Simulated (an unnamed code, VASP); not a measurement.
# ZnSnP2: VASP beside the unnamed code

Wanted: the spread between two codes on one cell, functional and k mesh. The cell is taken from a series of runs on this material, whose earlier steps may have relaxed, scaled, displaced or heated it; both programs get it as it stands.

Method: plane waves, with VASP 6.6.1 beside it; r2SCAN, in the unnamed code.

### Step 1. Set-up

Symmetry: I-42d, No. 122, tetragonal system. Conventional cell: a = 5.648 Å, b = 5.648 Å, c = 11.324 Å, α = 90.00°, β = 90.00°, γ = 90.00°. Nearest to Zn lie 4 P at 2.38 Å. Sn has 4 P at 2.52 Å nearest. Nearest to P lie 2 Zn at 2.38 Å and 2 Sn at 2.52 Å. Farther neighbours are not listed.

### Step 2. The unnamed code: relaxation of cell and atoms, r2SCAN

The unnamed code runs on its default PAW (the set named soft_2) files.

The relaxed volume is the usual yardstick between codes: in a stiff, nearly cubic crystal its relative difference is about their pressure difference at one cell divided by the bulk modulus.

File input.yaml:

```yaml
crystal:
  lattice:
    - [-2.823750704, 2.823750704, 5.6621699048]
    - [2.823750704, -2.823750704, 5.6621699048]
    - [2.823750704, 2.823750704, -5.6621699048]
  atoms:
    - { symbol: Zn, position: [0.75, 0.25, 0.5] }
    - { symbol: Zn, position: [0.0, 0.0, 0.0] }
    - { symbol: Sn, position: [0.25, 0.75, 0.5] }
    - { symbol: Sn, position: [0.5, 0.5, 0.0] }
    - { symbol: P, position: [0.375, 0.35362308, 0.47862308] }
    - { symbol: P, position: [0.64637692, 0.125, 0.02137692] }
    - { symbol: P, position: [0.10362308, 0.625, 0.97862308] }
    - { symbol: P, position: [0.875, 0.89637692, 0.52137692] }
kpoints:
  mp_grid: { grid: [6, 6, 6] }
hamiltonian:
  xc: r2scan
scf:
  occupations: { method: gaussian, width: 0.02 }
output:
  forces: true
  stress: true
  eigenvalues: true
relax:
  adjacent_minimum: "off"
  f_tol: 0.005
  max_steps: 60
  cell: { stress_tol: 0.03 }
```

Started as:

```console
> dft run input.yaml --threads 4 --pin off --max-ram 16384MiB --backend cpu --events-out ev --progress --plain --runs-dir out
```

Numbers of over 12 decimals in the logs are rounded to 6 here.

The program printed:

```text
Engine: dft, aarch64-unknown-linux-gnu
Pseudopotentials: kind: paw
Pseudopotential: Zn, paw, valence charge 12, recommended cutoff 500 eV (meta_gga), Zn.paw
Pseudopotential: Sn, paw, valence charge 14, recommended cutoff 500 eV (meta_gga), Sn.paw
Pseudopotential: P, paw, valence charge 5, recommended cutoff 500 eV (meta_gga), P.paw
Functional definition: r2SCAN
  parameter k0 = 0.174
  parameter k1 = 0.065
  parameter a1 = 4.9479
  exchange = r2scan_x(k0 = k0, k1 = k1, a1 = a1)
  correlation = r2scan_c
Crystal: 8 atoms, lattice volume = 180.591 Å³
Basis set: ecut = 500 eV, 4589 PW (Γ), exchange–correlation on 216×216×216 points (64 copies of the dense FFT grid, shifted against one another)
Bands: 44, of which v1, the nominal top of the filled ones, is band 36 counted from 1 (35 counted from 0)
Symmetry: 8 space group operations
Space group: I-42d (ITA 122), of the structure as read, at distance tolerance 5.7e-5 Å
k-points: 30 of 216 (time reversal used)
Non-local potential: Zn, projectors of the file, l = 0: 2, l = 1: 2, l = 2: 3, l = 3: 1
Non-local potential: Sn, projectors of the file, l = 0: 2, l = 1: 2, l = 2: 2, l = 3: 2
Non-local potential: P, projectors of the file, l = 0: 2, l = 1: 2, l = 2: 2
PAW form: soft (Blöchl's): semilocal exchange-correlation on the pseudo side does not see the compensation charge
PAW frozen core: Zn, regenerated for the run's functional (the file was generated under x = pbe(κ = 0.804, μ = 0.219515), c = pbe(β = 0.066725))
PAW frozen core: Sn, regenerated for the run's functional (the file was generated under x = pbe(κ = 0.804, μ = 0.219515), c = pbe(β = 0.066725))
PAW frozen core: P, regenerated for the run's functional (the file was generated under x = pbe(κ = 0.804, μ = 0.219515), c = pbe(β = 0.066725))
PAW one-centre angular grid: Zn, 590 points (default); XC on 261 of its mesh's 2673 points in the sphere
PAW one-centre angular grid: Sn, 590 points (default); XC on 249 of its mesh's 2787 points in the sphere
PAW one-centre angular grid: P, 302 points (default); XC on 160 Gauss nodes
Initial density: superposition of atomic densities (neutral atoms: chi_scale 0, normalization atom), corrected by the library's trained network
Initial wavefunctions: pseudopotential atomic-orbital guess
Functional: x = r2scan, c = r2scan; τ floored in thin density (d = 2e-4 eV/Å³)
SCF iter   1: F=—  HF=-21767.469750 eV  |F-HF|=—  |Δ(HF+E_count)|=         —  Δρ=1.11e-2  dr2=1.29e-1  dr2_τ=2.76e-2  ethr=1.77e-3  ⟨swp⟩=9.7  Hψ=6670  notcnv=0
preconditioner: auto → Resta (q_TF=auto, 2.341 Å⁻¹)  ε∞=3.8  [insulator: Δε(μ)=1.252 eV  Ē_g=14.040 eV  σ=0.020 eV  W_gap=1.00  n_scr=36 (ndim 8)  ℏωp=23.4 eV  f_vac=0.008  D(μ)=0.00/eV (n_scr^D=0)  ε∞_Penn≈3.8]
SCF iter   2: F=—  HF=-21767.484614 eV  |F-HF|=—  |Δ(HF+E_count)|=   1.49e-2  Δρ=2.49e-3  dr2=7.19e-3  dr2_τ=5.52e-4  ethr=1.79e-4  ⟨swp⟩=3.0  Hψ=2478  notcnv=0  defer=95
SCF iter   3: F=—  HF=-21767.478281 eV  |F-HF|=—  |Δ(HF+E_count)|=   6.33e-3  Δρ=2.38e-3  dr2=5.93e-3  dr2_τ=4.34e-5  ethr=9.98e-6  ⟨swp⟩=2.4  Hψ=2149  notcnv=0  defer=95
SCF iter   4: F=—  HF=-21767.477920 eV  |F-HF|=—  |Δ(HF+E_count)|=   3.61e-4  Δρ=5.30e-4  dr2=3.23e-4  dr2_τ=5.22e-6  ethr=8.23e-6  ⟨swp⟩=2.0  Hψ=1971  notcnv=0  defer=95
SCF iter   5: F=—  HF=-21767.477910 eV  |F-HF|=—  |Δ(HF+E_count)|=   1.05e-5  Δρ=1.77e-4  dr2=4.57e-5  dr2_τ=1.28e-6  ethr=4.48e-7  ⟨swp⟩=3.0  Hψ=2373  notcnv=0  defer=95
SCF iter   6: F=—  HF=-21767.477915 eV  |F-HF|=—  |Δ(HF+E_count)|=   5.05e-6  Δρ=3.66e-5  dr2=3.42e-6  dr2_τ=6.52e-8  ethr=6.35e-8  ⟨swp⟩=2.0  Hψ=2294  notcnv=0  defer=95
SCF iter   7: F=—  HF=-21767.477915 eV  |F-HF|=—  |Δ(HF+E_count)|=   5.39e-7  Δρ=1.46e-5  dr2=3.61e-7  dr2_τ=2.04e-9  ethr=4.75e-9  ⟨swp⟩=2.9  Hψ=2343  notcnv=0  defer=95
SCF iter   8: F=-21767.477915 eV  HF=-21767.477915 eV  |F-HF|=7.53e-10  |Δ(HF+E_count)|=   2.90e-8  Δρ=2.52e-6  dr2=1.46e-8  dr2_τ=4.88e-10  ethr=1.39e-10  ⟨swp⟩=12.2  Hψ=6690  notcnv=0
SCF 1 converged in 8 iterations: F = -21767.477915 eV  dr2 = 1.46e-8
  greatest PAW one-centre occupation: 0.991 electrons in one spin orbital (limit 2), on the Sn atom at site 2 (counted from 0), in its partial waves of l = 2
relax step   1: F+E_penalty+E_count = -21767.47791518 eV  Δ(F+E_penalty+E_count) = +0.000e0 eV  max|allowed force component| = 2.509e-2 eV/Å  Δτ_max = 0.0000 Å  P = +0.107 GPa  Ω = 180.591 Å³  (8 SCF iters, dr2 threshold 1.00e-7 eV, accepted)
[...]
relax step   2: F+E_penalty+E_count = -21767.47803626 eV  Δ(F+E_penalty+E_count) = -1.211e-4 eV  max|allowed force component| = 6.734e-3 eV/Å  Δτ_max = 0.0025 Å  P = -0.042 GPa  Ω = 180.893 Å³  energy of the carried Pulay correction = -3.683e-5 eV  (6 SCF iters, dr2 threshold 3.94e-8 eV, accepted)
[...]
relax step   3: F+E_penalty+E_count = -21767.47806799 eV  Δ(F+E_penalty+E_count) = -3.173e-5 eV  max|allowed force component| = 4.031e-4 eV/Å  Δτ_max = 0.0005 Å  P = -0.003 GPa  Ω = 180.810 Å³  energy of the carried Pulay correction = -2.678e-5 eV  (6 SCF iters, dr2 threshold 6.42e-9 eV, accepted)
[...]
relax step   4: F+E_penalty+E_count = -21767.47809261 eV  Δ(F+E_penalty+E_count) = -2.462e-5 eV  max|allowed force component| = 4.044e-4 eV/Å  Δτ_max = 0.0000 Å  P = -0.003 GPa  Ω = 180.810 Å³  stress off target by 3.03e-3 GPa  SCF on the basis re-selected at this cell (its energy is not comparable with the rows above)  (5 SCF iters)
basis re-selected at this cell: Δ(F+E_penalty+E_count) = -2.462e-5 eV, ΔP = +0.000 GPa vs the last step (what re-selecting the basis moved, of the pressure what is left beyond the Pulay correction that the steps carried, after the strain that the cell walked since its last selection, with what the two solves' SCF thresholds leave and, on support functions, any second-order correction that the steps lacked; it is no m [...]
SCF converged after 5 iterations
Free energy (F): -21767.478093 eV
Harris-Foulkes:  -21767.478093 eV  (|F-HF|=3.27e-11)
Internal energy: -21767.478093 eV  (E = F + TS)
E sigma→0 (E₀):  -21767.478093 eV
Fermi energy:    7.739315 eV
--- Per-component energies (eV) ---
  E_band       = -239.268385
  E_kinetic    = 913.422263
  E_local      = -6373.406007  (includes V_loc(G=0)·N_el)
  E_nonlocal   = 1299.490975
  E_hartree    = 3023.270529
  E_xc         = -1229.285305
  E_vxc        = -574.767614  (∫ρ·V_xc dr)
  E_paw        = -14323.343007  (= ΣΔE_a)
  E_vpaw       = -1581.262041  (= ΣTr[D̂ρ^β])
  E_aug_tail   = -0.000106  (compensation charges beyond the density's cutoff)
  E_vtau       = 30.713359  (kinetic-family band-sum trace: ∫τ·v_τ [+ j·A + Jᵃ·Aᵃ] dr)
  E_ewald      = -5078.369467
  E_core_change = 0.742034  (= ΣΔE_core)
  E_smearing   = -0.000000  (= −TS)
  E_closure    = -0.000000  (closes the sum)
  Σ components = -21767.478093   (vs F -21767.478093, Δ=0.00e0)
--- Forces (eV/Å), atoms counted from 1 ---
  atom   1  Zn     0.00000000     0.00000000     0.00000000
  atom   2  Zn     0.00000000    -0.00000000     0.00000000
  atom   3  Sn     0.00000000     0.00000000     0.00000000
  atom   4  Sn     0.00000000     0.00000000     0.00000000
  atom   5  P     -0.00040441    -0.00000000     0.00000000
  atom   6  P     -0.00000000     0.00040441     0.00000000
  atom   7  P      0.00000000    -0.00040441     0.00000000
  atom   8  P      0.00040441     0.00000000    -0.00000000
  max |Σ_I F_I| component: 1.83e-17 eV/Å
--- Stress (GPa, compression-positive) ---
       -0.002296       0.000000       0.000000
        0.000000      -0.002296      -0.000000
        0.000000       0.000000      -0.003028
  P = ⅓ Tr σ = -0.0025 GPa (-0.025 kbar)
--- Band table (eV; the first three rows and the last of 30) ---
  k-point 0: bands = [... 32 lower, 4.5155, 7.1067, 7.1133, 7.1133, 8.3651, 8.7550, 8.9968, 10.7427, ... 4 higher]
  k-point 1: bands = [... 32 lower, 4.8572, 5.5146, 6.4771, 7.0109, 9.0279, 9.2357, 10.1642, 10.7327, ... 4 higher]
  k-point 2: bands = [... 32 lower, 5.2482, 5.4498, 5.8210, 6.6771, 9.2470, 9.3169, 10.1126, 10.7957, ... 4 higher]
  k-point 29: bands = [... 32 lower, 5.3631, 5.3631, 5.6897, 5.6897, 8.7403, 8.7403, 8.7448, 8.7448, ... 4 higher]
--- Relaxed structure (3 steps of the walk, 3 accepted, 1 SCFs on fresh bases) ---
  F+E_penalty+E_count = -21767.47809261 eV   max|allowed force component| = 4.044e-4 eV/Å   (the final SCF, on the basis selected at the relaxed cell)
  cell:  # Å, volume = 180.8104 Å³
    - [-2.825289, 2.825289, 5.662881]
    - [2.825289, -2.825289, 5.662881]
    - [2.825289, 2.825289, -5.662881]
  atoms:
    - { symbol: Zn, position: [0.75, 0.250000, 0.5] }
    - { symbol: Zn, position: [0, 0, 0] }
    - { symbol: Sn, position: [0.250000, 0.75, 0.5] }
    - { symbol: Sn, position: [0.500000, 0.500000, 0] }
    - { symbol: P, position: [0.375, 0.353271, 0.478271] }
    - { symbol: P, position: [0.646729, 0.125, 0.021729] }
    - { symbol: P, position: [0.103271, 0.625, 0.978271] }
    - { symbol: P, position: [0.875000, 0.896729, 0.521729] }
```

The job ended after 62 s (4 threads of Arm Neoverse V1, shared host; peak memory 1.2 GiB).

The column dr2 measures how far the density is from self-consistency, as an energy; F and HF (Harris–Foulkes) agree once it is small.

(Continued in part 2 of 2.)

[Lines on the potential files, build, host, timing and source positions are cut from VASP's logs without a mark.]

[Logs are printed without paths, hosts, clocks, repeated set-up lines and the standing remarks that a program may print on its own settings, such as how far it seeks lower states.]

[Hosts, paths, dates, database ids (printed as entryN), source tags and the programs' standing remarks are cut or masked in the printed files.]

[VASP runs that did not converge can be left out without a line of their own.]
